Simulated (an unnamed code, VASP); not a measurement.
# Cross-check of BiTeI between VASP and the unnamed code, part 2 of 2

One calculation is typed for both programs; each brings its own data sets and cutoff. How far apart do they land?  The cell comes out of the VASP series on this material, whose earlier steps may have relaxed, scaled or displaced it; both programs get it as it stands.

VASP 6.6.1 and the unnamed code.

So far. Step 4 (Differences): The walks stopped with 0.01 GPa left in the unnamed code and -0.01 GPa in VASP; each walk ends within a tolerance, so the volume difference is uncertain by about these residues over the bulk modulus, most in soft cells.

## 5. The unnamed code: relaxation of cell and atoms, PBEsol with D3(BJ)

Level of this step: the unnamed code beside VASP: Kohn-Sham DFT, plane waves, PBEsol with D3(BJ) (unnamed code).

The relaxed volume is the usual yardstick between codes: its relative difference is about their pressure difference at one cell divided by the bulk modulus. The cell compared in this pair holds 103.59 Å³, against 111.40 Å³ for the pair before.

The cell comes out of the VASP series on this material, whose earlier steps may have relaxed, scaled or displaced it; both programs get it as it stands.

Contents of input.yaml:

```yaml
crystal:
  lattice:
    - [4.2628001984, 0.0, 0.0]
    - [-2.1314000992, 3.6916932631, 0.0]
    - [0.0, 0.0, 6.5827875388]
  atoms:
    - { symbol: Bi, position: [0.0, 0.0, 0.9206090512] }
    - { symbol: I, position: [0.3333333333, 0.6666666667, 0.2396829925] }
    - { symbol: Te, position: [0.6666666667, 0.3333333333, 0.6590079462] }
hamiltonian:
  xc: pbesol
  pseudopotentials: { kind: paw }
  dispersion: d3bj
kpoints:
  mp_grid: { grid: [6, 6, 4] }
scf:
  occupations: { method: gaussian, width: 0.03 }
relax:
  f_tol: 0.01
  max_steps: 60
  cell: { stress_tol: 0.05 }
output:
  forces: true
  stress: true
  write_density: true
  write_potential: true
  elf: true
  volumetric_format: npy
```

Launch:

```bash
$ dft run input.yaml --threads 4 --pin off --max-ram 9216MiB --backend cpu --events-out ev --progress --plain --runs-dir out
```

Numbers of over 12 decimals in the logs are rounded to 6 here.

Log:

```text
[...]
Crystal: 3 atoms, lattice volume = 103.593 Å³
Basis set: ecut = 420 eV, 1973 PW (Γ), exchange–correlation on 60×60×90 points (8 copies of the dense FFT grid, shifted against one another)
Bands: 29, of which v1, the nominal top of the filled ones, is band 24 counted from 1 (23 counted from 0)
Symmetry: 6 space group operations
[...]
k-points: 24 of 144 (time reversal used)
[...]
--- Relaxed structure (3 steps of the walk, 2 accepted, 1 SCFs on fresh bases) ---
[...]
cell:  # Å, volume = 103.5595 Å³
    - [4.262524, 0, 0]
    - [-2.131262, 3.691454, 0]
    - [0, 0, 6.581509]
  atoms:
    - { symbol: Bi, position: [0, 0, 0.920504] }
    - { symbol: I, position: [0.333333, 0.666667, 0.239555] }
    - { symbol: Te, position: [0.666667, 0.333333, 0.659241] }
[key lines of the parts left out:]
SCF converged after 5 iterations
Free energy (F): -26578.015154 eV
Fermi energy:    9.047097 eV
P = ⅓ Tr σ = 0.0015 GPa (0.015 kbar)
```

Run time: 8 s. Hardware: 4 threads of Arm Neoverse V2, shared host; peak memory 0.43 GiB; 28 s of CPU time.

## 6. VASP: relaxation of cell and atoms, PBEsol with D3(BJ)

The same cell, functional, mesh and smearing now go to VASP, with its own data sets and cutoff.

Contents of INCAR:

```
SYSTEM = BiTeI
PREC = Accurate
ENCUT = 450
EDIFF = 1E-06
NELM = 100
ISMEAR = 0
SIGMA = 0.03
LREAL = .FALSE.
ALGO = Normal
GGA = PS
IVDW = 12
NBANDS = 20
LORBIT = 11
LWAVE = .FALSE.
LCHARG = .FALSE.
KPAR = 2
IBRION = 2
NSW = 50
ISIF = 3
EDIFFG = -0.004
```

Contents of POSCAR:

```
BiTeI
1.0
    4.2628001984      0.0000000000      0.0000000000
   -2.1314000992      3.6916932631      0.0000000000
    0.0000000000      0.0000000000      6.5827875388
Bi I Te
1 1 1
Direct
    0.0000000000      0.0000000000      0.9206090512
    0.3333333333      0.6666666667      0.2396829925
    0.6666666667      0.3333333333      0.6590079462
```

Contents of KPOINTS:

```
Automatic mesh
0
Gamma
6 6 4
0 0 0
```

The projector-augmented-wave data sets are Bi_d, I and Te (PBE family, release 64).

Launch:

```bash
$ mpirun -np 2 vasp_std
```

Log:

```text
[banner, memory and clock lines left out]
running    2 mpi-ranks, on    1 nodes
[...]
[... a notice as in an earlier step ...]

 LDA part: xc-table for (Slater+PW92), standard interpolation
 POSCAR, INCAR and KPOINTS ok, starting setup
[...]
entering main loop
       N       E                     dE             d eps       ncg     rms          rms(c)
DAV:   1     0.201556563403E+03    0.20156E+03   -0.11024E+04   960   0.120E+03
DAV:   2     0.719852829655E+01   -0.19436E+03   -0.18806E+03  1072   0.294E+02
DAV:   3    -0.101865336429E+02   -0.17385E+02   -0.17185E+02  1180   0.978E+01
DAV:   4    -0.107108893715E+02   -0.52436E+00   -0.52383E+00  1256   0.189E+01
[...]
DAV:  10    -0.105680130642E+02   -0.29073E-04   -0.15960E-04  1096   0.709E-02    0.218E-02
DAV:  11    -0.105680177104E+02   -0.46463E-05   -0.14204E-05  1424   0.213E-02    0.125E-02
DAV:  12    -0.105680177443E+02   -0.33881E-07   -0.81121E-07   708   0.578E-03
   1 F= -.11785442E+02 E0= -.11785442E+02  d E =-.117854E+02
[... from here on, the cycles between the ionic steps are left out ...]
   2 F= -.11785441E+02 E0= -.11785441E+02  d E =0.563727E-06
   3 F= -.11785435E+02 E0= -.11785435E+02  d E =0.676743E-05
   4 F= -.11785440E+02 E0= -.11785440E+02  d E =0.226941E-05
   5 F= -.11785440E+02 E0= -.11785440E+02  d E =0.135574E-05
   6 F= -.11785443E+02 E0= -.11785443E+02  d E =-.253260E-05
 trial-energy change:   -0.000003  1 .order   -0.000007   -0.000009   -0.000004
 step:   0.6454(harm=  0.6454)  dis= 0.00010  next Energy=   -11.785448 (dE=-0.802E-05)
 reached required accuracy - stopping structural energy minimisation
```

OUTCAR, selected parts (step 6):

```text
 Edisp (eV)   -1.21665

 Edisp (eV)   -1.21712

  Total      -0.00941    -0.00941    -0.01019    -0.00000    -0.00000    -0.00000
  in kB      -0.14543    -0.14543    -0.15757    -0.00000    -0.00000    -0.00000
  external pressure =       -0.15 kB  Pullay stress =        0.00 kB

 POSITION                                       TOTAL-FORCE (eV/Angst)
 -----------------------------------------------------------------------------------
     -0.00000      0.00000      6.06087         0.000000     -0.000000     -0.000237
     -0.00000      2.46133      1.57778         0.000000     -0.000000     -0.000933
      2.13157      1.23066      4.33841        -0.000000      0.000000      0.001170
 -----------------------------------------------------------------------------------
    total drift:                                0.000000      0.000000      0.000393

  FREE ENERGIE OF THE ION-ELECTRON SYSTEM (eV)
  ---------------------------------------------------
  free  energy   TOTEN  =       -11.7854429621 eV

  energy  without entropy=      -11.7854429621  energy(sigma->0) =      -11.78544296

[... 2 parts as in an earlier step ...]

[... 2 further parts left out ...]
[key lines of the parts left out:]
E-fermi :   5.6453
```

## 7. Comparison

The two programs side by side:

```
                                         quantity  unnamed   VASP  difference
                                      volume (Å³)  103.56  103.62     -0.06 %
edge a after relaxation, in the typed setting (Å)   4.263   4.263     -0.01 %
edge c after relaxation, in the typed setting (Å)   6.582   6.583     -0.03 %
```

The walks stopped with 0.00 GPa left in the unnamed code and -0.01 GPa in VASP; each walk ends within a tolerance, so the volume difference is uncertain by about these residues over the bulk modulus, most in soft cells.

## 8. Outcome

```
difference in volume (relaxation of cell and atoms, PBEsol)             : 0.031 %
difference in volume (relaxation of cell and atoms, PBEsol with D3(BJ)) : -0.057 %
```

In words: The difference in volume is -0.057 % (relaxation of cell and atoms, PBEsol with D3(BJ)), within the 1.2 % picked in this series as the mark of a large difference, as far as the stopping tolerances let one tell. How closely two codes agree says nothing of how well the functional describes the real material.

[Lines on the potential files, build, host, timing and source positions are cut from VASP's logs without a mark.]

[Logs are printed without paths, hosts, clocks, repeated set-up lines and the standing remarks that a program may print on its own settings, such as how far it seeks lower states.]

[Hosts, paths, dates, database ids (printed as entryN), source tags and the programs' standing remarks are cut or masked in the printed files.]
